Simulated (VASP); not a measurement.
# Nb2SnC (P6_3/mmc) in VASP: further runs, part 2 of 2

VASP 6.6.1. The steps go on from the part before.

**3. Single point, PBEsol**

This run uses another cell than the first one, of 15.55 Å³/atom.

INCAR

```
  PREC = Accurate
  ENCUT = 520
  EDIFF = 1E-7
  ISMEAR = -1
  SIGMA = 0.1
  LREAL = F
  LASPH = T
  NELM = 60
  ALGO = Normal
  ISIF = 2
  LWAVE = F
  LCHARG = T
  GGA = PS
  LELF = T
  LVHAR = T
  NBANDS = 54
```

KPOINTS

```
regular mesh
0
Gamma
  9 9 2
```

POSCAR

```
Nb2SnC
1.0
    3.2304202755     -0.0000000028      0.0000000000
   -1.6152101353      2.7976260249      0.0000000000
    0.0000000000      0.0000000000     13.7648311900
Nb Sn C
4 2 2
Direct
    0.3333333333      0.6666666667      0.0828268714
    0.3333333333      0.6666666667      0.4171731286
    0.6666666667      0.3333333333      0.5828268714
    0.6666666667      0.3333333333      0.9171731286
    0.3333333333      0.6666666667      0.7500000000
    0.6666666667      0.3333333333      0.2500000000
    0.0000000000      0.0000000000      0.0000000000
    0.0000000000      0.0000000000      0.5000000000
```

Potentials or basis: VASP PAW PBE potentials, release 64 (Nb_sv, Sn_d, C).

The run is started by

```
$ cat potpaw_PBE.64/Nb_sv/POTCAR potpaw_PBE.64/Sn_d/POTCAR potpaw_PBE.64/C/POTCAR > POTCAR
$ mpirun -np 1 vasp_std > vasp.out
```

OUTCAR:

```text
PREC = Accurate
   ENCUT = 520
   EDIFF = 1E-7
   ISMEAR = -1
   LREAL = F
   LASPH = T
   NELM = 60
   ISIF = 2
   GGA = PS

 ion  position               nearest neighbor table
   1  0.333  0.667  0.083-   7 2.19   7 2.19   7 2.19   4 2.95   4 2.95   4 2.95   6 2.96   6 2.96
                             6 2.96
   2  0.333  0.667  0.417-   8 2.19   8 2.19   8 2.19   3 2.95   3 2.95   3 2.95   6 2.96   6 2.96
                             6 2.96
   3  0.667  0.333  0.583-   8 2.19   8 2.19   8 2.19   2 2.95   2 2.95   2 2.95   5 2.96   5 2.96
                             5 2.96
   4  0.667  0.333  0.917-   7 2.19   7 2.19   7 2.19   1 2.95   1 2.95   1 2.95   5 2.96   5 2.96
                             5 2.96
   5  0.333  0.667  0.750-   3 2.96   4 2.96   3 2.96   4 2.96   3 2.96   4 2.96
   6  0.667  0.333  0.250-   1 2.96   2 2.96   1 2.96   2 2.96   1 2.96   2 2.96
   7  0.000  0.000  0.000-   1 2.19   4 2.19   4 2.19   1 2.19   4 2.19   1 2.19
   8  0.000  0.000  0.500-   2 2.19   3 2.19   3 2.19   2 2.19   3 2.19   2 2.19

  LATTYP: Found a hexagonal cell.
 ALAT       =     3.2304202755
 C/A-ratio  =     4.2610032182

  Lattice vectors:
[... 197 lines left out ...]

 k-point     1 :       0.0000    0.0000    0.0000
  band No.  band energies     occupation
      1     -43.5229      2.00000
      2     -43.5227      2.00000
      3     -43.4002      2.00000
      4     -43.4001      2.00000
      5     -20.0448      2.00000
      6     -20.0366      2.00000
[... 1357 lines left out ...]
     53      14.9037      0.00000
     54      14.9055      0.00000

------------------------ aborting loop because EDIFF is reached ----------------------------------------

  FORCE on cell =-STRESS in cart. coord.  units (eV):
  Direction    XX          YY          ZZ          XY          YZ          ZX
  --------------------------------------------------------------------------------------
  -------------------------------------------------------------------------------------
  Total       -0.1584568     -0.1584568     -0.1689926     -0.0000000      0.0000000      0.0000000
  in kB       -2.0408063     -2.0408063     -2.1765000     -0.0000000      0.0000000      0.0000000
  external PRESSURE =      -2.0860376 kB  Pullay stress =       0.0000000 kB

 VOLUME and BASIS-vectors are now :
 -----------------------------------------------------------------------------
  energy-cutoff  :      520.00
  volume of cell :      124.40
      direct lattice vectors                 reciprocal lattice vectors
     3.230420276 -0.000000003  0.000000000     0.309557245  0.178722958  0.000000000
    -1.615210135  2.797626025  0.000000000     0.000000000  0.357445917  0.000000000
     0.000000000  0.000000000 13.764831190     0.000000000  0.000000000  0.072648911

 POSITION                                       TOTAL-FORCE (eV/Angst)
 -----------------------------------------------------------------------------------
      0.00000      1.86508      1.14010         0.000000      0.000000     -0.012072
      0.00000      1.86508      5.74232         0.000000     -0.000000      0.012072
      1.61521      0.93254      8.02251        -0.000000      0.000000     -0.012072
      1.61521      0.93254     12.62473        -0.000000      0.000000      0.012072
      0.00000      1.86508     10.32362        -0.000000      0.000000      0.000000
      1.61521      0.93254      3.44121         0.000000     -0.000000      0.000000
      0.00000      0.00000      0.00000         0.000000      0.000000      0.000000
      0.00000      0.00000      6.88242         0.000000      0.000000      0.000000
 -----------------------------------------------------------------------------------
    total drift:                                0.000000     -0.000000      0.000000

  FREE ENERGIE OF THE ION-ELECTRON SYSTEM (eV)
  ---------------------------------------------------
  free  energy   TOTEN  =       -75.8960064188 eV

  energy  without entropy=      -75.7724874920  energy(sigma->0) =      -75.83424696
```

OSZICAR:

```text
N       E                     dE             d eps       ncg     rms          rms(c)
DAV:   1     0.138026060055E+04    0.13803E+04   -0.43066E+04  2698   0.225E+03
DAV:   2     0.152136042907E+03   -0.12281E+04   -0.11968E+04  2598   0.779E+02
DAV:   3    -0.605429263338E+02   -0.21268E+03   -0.20561E+03  3516   0.274E+02
DAV:   4    -0.835582477955E+02   -0.23015E+02   -0.22455E+02  3912   0.812E+01
DAV:   5    -0.853334983203E+02   -0.17753E+01   -0.17639E+01  4720   0.195E+01    0.216E+01
DAV:   6    -0.758284910125E+02    0.95050E+01   -0.57371E+01  3752   0.288E+01    0.643E+00
DAV:   7    -0.759358812621E+02   -0.10739E+00   -0.52470E+00  4080   0.987E+00    0.370E+00
DAV:   8    -0.759046129220E+02    0.31268E-01   -0.82251E-01  4128   0.346E+00    0.152E+00
DAV:   9    -0.758958472173E+02    0.87657E-02   -0.15125E-01  3984   0.172E+00    0.605E-01
DAV:  10    -0.758959225099E+02   -0.75293E-04   -0.15828E-02  3800   0.717E-01    0.190E-01
DAV:  11    -0.758959973661E+02   -0.74856E-04   -0.26740E-03  4064   0.266E-01    0.426E-02
DAV:  12    -0.758960031251E+02   -0.57590E-05   -0.14779E-04  4104   0.690E-02    0.209E-02
DAV:  13    -0.758960078875E+02   -0.47624E-05   -0.31463E-05  3752   0.363E-02    0.116E-02
DAV:  14    -0.758960061502E+02    0.17374E-05   -0.25468E-06  3842   0.949E-03    0.395E-03
DAV:  15    -0.758960065084E+02   -0.35828E-06   -0.84487E-07  3440   0.500E-03    0.174E-03
DAV:  16    -0.758960064188E+02    0.89669E-07   -0.68165E-08  1986   0.184E-03
   1 F= -.75896006E+02 E0= -.75834247E+02  d E =-.123519E+00
```

stdout:

```text
POSCAR found type information on POSCAR NbSnC
 POSCAR found :  3 types and       8 ions
 scaLAPACK will be used
 -----------------------------------------------------------------------------
|                                                                             |
|                                                                             |
|     You enforced a specific xc type in the INCAR file but a different       |
|     I HOPE YOU KNOW WHAT YOU ARE DOING!                                     |
|                                                                             |
 -----------------------------------------------------------------------------

 LDA part: xc-table for (Slater+PW92), standard interpolation
 POSCAR, INCAR and KPOINTS ok, starting setup
 FFT: planning ... GRIDC
 FFT: planning ... GRID_SOFT
 FFT: planning ... GRID
 WAVECAR not read
 entering main loop
```

Wall time 2.3 min (1 thread of Intel Xeon Platinum 8488C (Sapphire Rapids), shared host); peak memory 0.31 GiB.

Results:

* Free energy: -75.8960 eV
* Pressure: -0.2 GPa
* Largest force: 0.012 eV/Å
* Band gap on the k mesh: zero (bands 44 and 45 overlap by 1.47 eV)

Forces in eV/Å, atoms in the order of the input:
```
Nb   0.000  0.000 -0.012
Nb   0.000  0.000  0.012
Nb   0.000  0.000 -0.012
Nb   0.000  0.000  0.012
Sn   0.000  0.000  0.000
Sn   0.000  0.000  0.000
C    0.000  0.000  0.000
C    0.000  0.000  0.000
```

Caveat: the PAW data sets were made with another functional, which shifts forces and pressure a little; spin-orbit coupling is left out, which moves the levels of the heavy elements.

**4. Single point, r2SCAN**

This run uses another cell than the first one, of 15.91 Å³/atom.

POSCAR

```
Nb2SnC
1.0
    3.2644616553     -0.0000000029      0.0000000000
   -1.6322308251      2.8271067246      0.0000000000
    0.0000000000      0.0000000000     13.7941642768
Nb Sn C
4 2 2
Direct
    0.3333333333      0.6666666667      0.0825242367
    0.3333333333      0.6666666667      0.4174757633
    0.6666666667      0.3333333333      0.5825242367
    0.6666666667      0.3333333333      0.9174757633
    0.3333333333      0.6666666667      0.7500000000
    0.6666666667      0.3333333333      0.2500000000
    0.0000000000      0.0000000000      0.0000000000
    0.0000000000      0.0000000000      0.5000000000
```

INCAR.step1

```
PREC = Accurate ; ENCUT = 520
ISMEAR = -1 ; SIGMA = 0.1
LREAL = F ; LASPH = T
NELM = 100 ; NBANDS = 54
GGA = PE ; ALGO = Normal
EDIFF = 1E-4 ; LWAVE = T
LCHARG = F
```

INCAR.step2

```
PREC = Accurate ; ENCUT = 520
EDIFF = 1E-7 ; ISMEAR = -1
SIGMA = 0.1 ; LREAL = F
LASPH = T ; NELM = 100
ALGO = Normal ; ISIF = 2
LWAVE = F ; LCHARG = F
METAGGA = R2SCAN ; LMIXTAU = T
NBANDS = 54 ; ISTART = 1
```

KPOINTS

```
Automatic mesh
0
Gamma
  9 9 2
```

The run is started by

```
$ cat potpaw_PBE.64/Nb_sv/POTCAR potpaw_PBE.64/Sn_d/POTCAR potpaw_PBE.64/C/POTCAR > POTCAR
$ cp INCAR.step1 INCAR
$ mpirun -np 1 vasp_std > vasp.out
$ cp INCAR.step2 INCAR
$ mpirun -np 1 vasp_std > vasp.out
```

It took 9.3 min on 1 thread of Intel Xeon Platinum 8488C (Sapphire Rapids), shared host; peak memory 0.34 GiB.

The run converged. Its results:

```
Free energy            : -172.7176 eV
Pressure               : -0.1 GPa
Largest force          : 0.014 eV/Å
Band gap on the k mesh : zero (bands 44 and 45 overlap by 1.45 eV)
```

Forces on the atoms (eV/Å):
```
Nb   0.000  0.000 -0.014
Nb   0.000  0.000  0.014
Nb   0.000  0.000 -0.014
Nb   0.000  0.000  0.014
Sn   0.000  0.000  0.000
Sn   0.000  0.000  0.000
C    0.000  0.000  0.000
C    0.000  0.000  0.000
```

Stress tensor (GPa, compression positive):
```
-0.07  0.00  0.00
 0.00 -0.07  0.00
 0.00  0.00 -0.15
```

Levels at points of the mesh, in eV from the Fermi level:
```
           k point  band 41  band 42  band 43  band 44  band 45  band 46  band 47  band 48
(0.00, 0.00, 0.00)    -0.84    -0.84    -0.56    -0.30     0.57     0.57     0.84     0.84
(0.00, 0.00, 0.50)    -0.84    -0.84    -0.41    -0.41     0.70     0.70     0.70     0.70
```

Caveat: the PAW data sets were made with another functional, which shifts forces and pressure a little; spin-orbit coupling is left out, which moves the levels of the heavy elements.

**5. Overview**

| level | cell | gap on the mesh (eV) | pressure (GPa) | largest force (eV/Å) |
| --- | --- | --- | --- | --- |
| BLYP+D3(BJ) | a = 3.242, b = 3.242, c = 13.640 Å, angles 90.0, 90.0, 120.0°, 8 atoms, atomic positions A | none | 0.2 | - |
| PBEsol | a = 3.230, b = 3.230, c = 13.765 Å, angles 90.0, 90.0, 120.0°, 8 atoms, atomic positions B | none | -0.2 | 0.01 |
| r2SCAN | a = 3.264, b = 3.264, c = 13.794 Å, angles 90.0, 90.0, 120.0°, 8 atoms, atomic positions C | none | -0.1 | 0.01 |

Alike in all rows: task single point; potentials or basis VASP PAW PBE potentials, release 64 (Nb_sv, Sn_d, C); no spin polarisation; k mesh 9 × 9 × 2; cutoff (eV) 520; smearing fermi-dirac 0.1 eV.

Caveats: the PAW data sets were made with another functional, which shifts forces and pressure a little; spin-orbit coupling is left out, which moves the levels of the heavy elements; the dispersion term is far too large for a dense solid, which distorts pressure and volume (at least some runs).

Absolute energies hang on the potentials; compare differences alone.
